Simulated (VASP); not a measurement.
# Cu3Sn (P6_3/mmc) in VASP: a series of runs

One crystal, Cu3Sn, is run at these levels: PBE+D3(BJ); tasks: single point.

All numbers are computed with VASP 6.6.1; they aren't measurements. Logs are shortened: lines on timing, memory, paths and dates and some standing lists are left out, and cuts for length are marked.

### 1 Starting point

Symmetry: P6_3/mmc, No. 194, hexagonal system. Conventional cell: a = 5.475 Å, b = 5.475 Å, c = 4.264 Å, α = 90.00°, β = 90.00°, γ = 120.00°. Cu (site symmetry mm2) is surrounded by 8 Cu at 2.57 to 2.90 Å and 4 Sn at 2.71 to 2.74 Å. Sn (site symmetry -6m2) has 12 Cu at 2.71 to 2.74 Å as nearest neighbours.

The cell comes from a database or a generator and needn't be the stable form of this composition.

### 2 Single point, PBE+D3(BJ)

Input file INCAR:

```
SYSTEM = Cu3Sn
PREC = Accurate
ENCUT = 520
EDIFF = 1E-6
ISMEAR = 0
SIGMA = 0.1
LREAL = .FALSE.
LASPH = .TRUE.
NELM = 100
ALGO = Fast
ISIF = 2
LWAVE = .FALSE.
LCHARG = .FALSE.
GGA = PE
IVDW = 12
NBANDS = 57
```

Input file KPOINTS:

```
Automatic mesh
0
G
  9 9 8
  0 0 0
```

Input file POSCAR:

```
Cu3Sn
1.0
    5.4749200779      0.0000000000      0.0000000000
   -2.7374600390      4.7414198712      0.0000000000
    0.0000000000      0.0000000000      4.2639792961
Cu Sn
6 2
Direct
    0.1567583682      0.8432416318      0.7500000000
    0.3135167364      0.1567583682      0.2500000000
    0.8432416318      0.6864832636      0.2500000000
    0.1567583682      0.3135167364      0.7500000000
    0.6864832636      0.8432416318      0.7500000000
    0.8432416318      0.1567583682      0.2500000000
    0.3333333333      0.6666666667      0.2500000000
    0.6666666667      0.3333333333      0.7500000000
```

Potentials or basis: VASP PAW PBE potentials, release 64 (Cu, Sn_d).

Command:

```
> cat potpaw_PBE.64/Cu/POTCAR potpaw_PBE.64/Sn_d/POTCAR > POTCAR
> mpirun -np 1 vasp_std > vasp.out
```

OUTCAR:

```text
SYSTEM = Cu3Sn
   PREC = Accurate
   ENCUT = 520
   EDIFF = 1E-6
   ISMEAR = 0
   LREAL = .FALSE.
   LASPH = .TRUE.
   NELM = 100
   ISIF = 2
   GGA = PE
   IVDW = 12
 IVDW          = 12

 ion  position               nearest neighbor table
   1  0.157  0.843  0.750-   5 2.57   4 2.57   3 2.60   3 2.60   2 2.60   2 2.60   7 2.71   7 2.71
                             8 2.74   8 2.74
   2  0.314  0.157  0.250-   6 2.57   3 2.57   4 2.60   4 2.60   1 2.60   1 2.60   8 2.71   8 2.71
                             7 2.74   7 2.74
   3  0.843  0.686  0.250-   2 2.57   6 2.57   1 2.60   1 2.60   5 2.60   5 2.60   8 2.71   8 2.71
                             7 2.74   7 2.74
   4  0.157  0.314  0.750-   5 2.57   1 2.57   6 2.60   6 2.60   2 2.60   2 2.60   7 2.71   7 2.71
                             8 2.74   8 2.74
   5  0.686  0.843  0.750-   1 2.57   4 2.57   3 2.60   3 2.60   6 2.60   6 2.60   7 2.71   7 2.71
                             8 2.74   8 2.74
   6  0.843  0.157  0.250-   2 2.57   3 2.57   4 2.60   4 2.60   5 2.60   5 2.60   8 2.71   8 2.71
                             7 2.74   7 2.74
   7  0.333  0.667  0.250-   1 2.71   1 2.71   5 2.71   5 2.71   4 2.71   4 2.71   3 2.74   2 2.74
                             6 2.74   6 2.74   3 2.74   2 2.74
   8  0.667  0.333  0.750-   6 2.71   6 2.71   2 2.71   2 2.71   3 2.71   3 2.71   4 2.74   5 2.74
                             1 2.74   1 2.74   4 2.74   5 2.74

  LATTYP: Found a hexagonal cell.
 ALAT       =     5.4749200779
 C/A-ratio  =     0.7788203728

  Lattice vectors:

 A1 = (   5.4749200779,   0.0000000000,   0.0000000000)
 A2 = (  -2.7374600390,   4.7414198712,   0.0000000000)
 A3 = (   0.0000000000,   0.0000000000,   4.2639792961)

Analysis of symmetry for initial positions (statically):
=====================================================================
 Subroutine PRICEL returns:
 Original cell was already a primitive cell.

 Routine SETGRP: Setting up the symmetry group for a
 hexagonal supercell.

 Subroutine GETGRP returns: Found 24 space group operations
 (whereof 12 operations were pure point group operations)
 out of a pool of 24 trial point group operations.

The static configuration has the point symmetry D_3d.
 The point group associated with its full space group is D_6h.

Analysis of symmetry for dynamics (positions and initial velocities):
=====================================================================
 Subroutine PRICEL returns:
 Original cell was already a primitive cell.

 Routine SETGRP: Setting up the symmetry group for a
 hexagonal supercell.

 Subroutine GETGRP returns: Found 24 space group operations
[... 126 lines left out ...]
   PSTRESS=    0.0 pullay stress
   NELECT =      94.0000    total number of electrons
   NUPDOWN=      -1.0000    fix difference up-down
   EMIN   =  10.00;   EMAX   =-10.00  energy-range for DOS
   EFERMI =   0.00;   METHOD = LEGACY
   ISMEAR =     0;   SIGMA  =   0.10  broadening in eV -4-tet -1-fermi 0-gaus
   EFERMI_NEDOS =   21; number of points for ismear=-14 and -15
   IALGO  =     68    algorithm
   IMIX   =      4    mixing-type and parameters
     AMIX     =   0.40;   BMIX     =  1.00
     AMIX_MAG =   1.60;   BMIX_MAG =  1.00
  volume/ion in A,a.u.               =      13.84        93.37
  Fermi-wavevector in a.u.,A,eV,Ry     =   1.550305  2.929651 32.700843  2.403444
  Thomas-Fermi vector in A             =   2.654987
   LORBIT       =      0    0 simple, 1 ext, 2 COOP (PROOUT), +10 PAW based schemes
   GGA     = PE    functional components
   LHFCALC =     F    Hartree Fock is set to
   AEXX    =    0.0000 exact exchange contribution
   IVDW    =    12    specifies the selected vdW correction
   LEPSILON=     F    determine dielectric tensor
   LRPA    =     F    only Hartree local field effects (RPA)
 non-spin polarized calculation
 RMM-DIIS sequential band-by-band and
 Gauss-broadening in eV      SIGMA  =   0.10
  energy-cutoff  :      520.00
  volume of cell :      110.69
 maximum number of plane-waves:      3018
 NGX is ok and might be reduce to    42
   NGX = 21   NGY = 21   NGZ = 15

 number of electron      94.0000061 magnetization

 Free energy of the ion-electron system (eV)
  ---------------------------------------------------
  ext. energy  EPLUGINS =         0.00000000
  ---------------------------------------------------
  free energy    TOTEN  =       -29.91641432 eV

  energy without entropy =      -29.90873946  energy(sigma->0) =      -29.91257689

 E-fermi :   9.5546     XC(G=0): -12.4381

 val. band max:        9.5260805087   @ k =   0.3333   0.1111   0.3750
 cond. band min:       9.5683070986   @ k =   0.3333   0.3333   0.1250
 fundamental gap:      0.0422265899
 Fermi energy:         9.5545606162

 k-point     1 :       0.0000    0.0000    0.0000
  band No.  band energies     occupation
      1     -12.0814      2.00000
      2     -12.0702      2.00000
      3     -12.0702      2.00000
      4     -12.0611      2.00000
      5     -12.0611      2.00000
      6     -12.0544      2.00000
[... 1429 lines left out ...]
     56      16.2492      0.00000
     57      16.5340      0.00000

 [... further k-points ...]

------------------------ aborting loop because EDIFF is reached ----------------------------------------

 Edisp (eV)   -4.45255

 E8    (eV) :    -1.9769

  FORCE on cell =-STRESS in cart. coord.  units (eV):
  Direction    XX          YY          ZZ          XY          YZ          ZX
  --------------------------------------------------------------------------------------
  -------------------------------------------------------------------------------------
  Total       0.29659     0.29659     0.33030    -0.00000     0.00000    -0.00000
  in kB       4.29304     4.29304     4.78101    -0.00000     0.00000    -0.00000
  external pressure =        4.46 kB  Pullay stress =        0.00 kB

 VOLUME and BASIS-vectors are now :
 -----------------------------------------------------------------------------
  energy-cutoff  :      520.00
  volume of cell :      110.69
      direct lattice vectors                 reciprocal lattice vectors
     5.474920078  0.000000000  0.000000000     0.182651068  0.105453643  0.000000000
    -2.737460039  4.741419871  0.000000000     0.000000000  0.210907287  0.000000000
     0.000000000  0.000000000  4.263979296     0.000000000  0.000000000  0.234522715

 POSITION                                       TOTAL-FORCE (eV/Angst)
 -----------------------------------------------------------------------------------
     -1.45010      3.99816      3.19798         0.006096     -0.003519      0.000000
      1.28736      0.74326      1.06599         0.006096      0.003519      0.000000
      2.73746      3.25491      1.06599         0.000000     -0.007039     -0.000000
     -0.00000      1.48651      3.19798        -0.000000      0.007039      0.000000
      1.45010      3.99816      3.19798        -0.006096     -0.003519      0.000000
      4.18756      0.74326      1.06599        -0.006096      0.003519      0.000000
     -0.00000      3.16095      1.06599         0.000000      0.000000      0.000000
      2.73746      1.58047      3.19798         0.000000      0.000000      0.000000
 -----------------------------------------------------------------------------------
    total drift:                               -0.000000      0.000000     -0.000000

  FREE ENERGIE OF THE ION-ELECTRON SYSTEM (eV)
  ---------------------------------------------------
  free  energy   TOTEN  =       -34.3689640571 eV

  energy  without entropy=      -34.3612891970  energy(sigma->0) =      -34.36512663
```

OSZICAR:

```text
N       E                     dE             d eps       ncg     rms          rms(c)
DAV:   1     0.988019996539E+03    0.98802E+03   -0.40705E+04  6888   0.296E+03
DAV:   2     0.143889841431E+03   -0.84413E+03   -0.81645E+03  6840   0.651E+02
DAV:   3    -0.264452084596E+02   -0.17034E+03   -0.16319E+03  6888   0.281E+02
DAV:   4    -0.354400873611E+02   -0.89949E+01   -0.88578E+01  7999   0.837E+01
DAV:   5    -0.357700555461E+02   -0.32997E+00   -0.32969E+00  9913   0.153E+01    0.200E+01
RMM:   6    -0.332701066278E+02    0.24999E+01   -0.72557E+01  7740   0.833E+01    0.125E+01
RMM:   7    -0.299195027040E+02    0.33506E+01   -0.16989E+01  7145   0.447E+01    0.234E+00
RMM:   8    -0.299106099283E+02    0.88928E-02   -0.75612E-01  9759   0.620E+00    0.464E-01
RMM:   9    -0.299170034862E+02   -0.63936E-02   -0.13416E-01 11238   0.174E+00    0.244E-01
RMM:  10    -0.299171127480E+02   -0.10926E-03   -0.34401E-02  8153   0.192E+00    0.352E-01
RMM:  11    -0.299160448137E+02    0.10679E-02   -0.16314E-02  8606   0.119E+00    0.105E-01
RMM:  12    -0.299164008054E+02   -0.35599E-03   -0.49856E-03 11240   0.355E-01    0.663E-02
RMM:  13    -0.299164668124E+02   -0.66007E-04   -0.64781E-04 13048   0.128E-01    0.863E-02
RMM:  14    -0.299164210960E+02    0.45716E-04   -0.20582E-04 11851   0.916E-02    0.459E-02
RMM:  15    -0.299164219943E+02   -0.89827E-06   -0.58186E-05 11319   0.423E-02    0.341E-02
RMM:  16    -0.299164166323E+02    0.53620E-05   -0.18352E-05  8383   0.348E-02    0.202E-02
RMM:  17    -0.299164140845E+02    0.25478E-05   -0.13985E-05  8333   0.251E-02    0.689E-03
RMM:  18    -0.299164143189E+02   -0.23443E-06   -0.66020E-06  6949   0.126E-02
   1 F= -.34368964E+02 E0= -.34365127E+02  d E =-.767486E-02
```

Run time: 9.3 min. Hardware: 1 thread of Intel Xeon Platinum 8488C (Sapphire Rapids), shared host; peak memory 0.43 GiB.

Results:

```yaml
Free_energy: -34.3690 eV
Pressure: 0.4 GPa
Largest_force: 0.007 eV/Å
Band_gap_on_the_k_mesh: none (metal or under the smearing width)
Dispersion_energy_per_atom: -0.557 eV
```

Forces in eV/Å, atoms in the order of the input:
```
Cu   0.006 -0.004  0.000
Cu   0.006  0.004  0.000
Cu   0.000 -0.007  0.000
Cu   0.000  0.007  0.000
Cu  -0.006 -0.004  0.000
Cu  -0.006  0.004  0.000
Sn   0.000  0.000  0.000
Sn   0.000  0.000  0.000
```

Caveat: pairwise dispersion overbinds metals, which lowers pressure and volume.

(Part 1 of 2 ends here.)
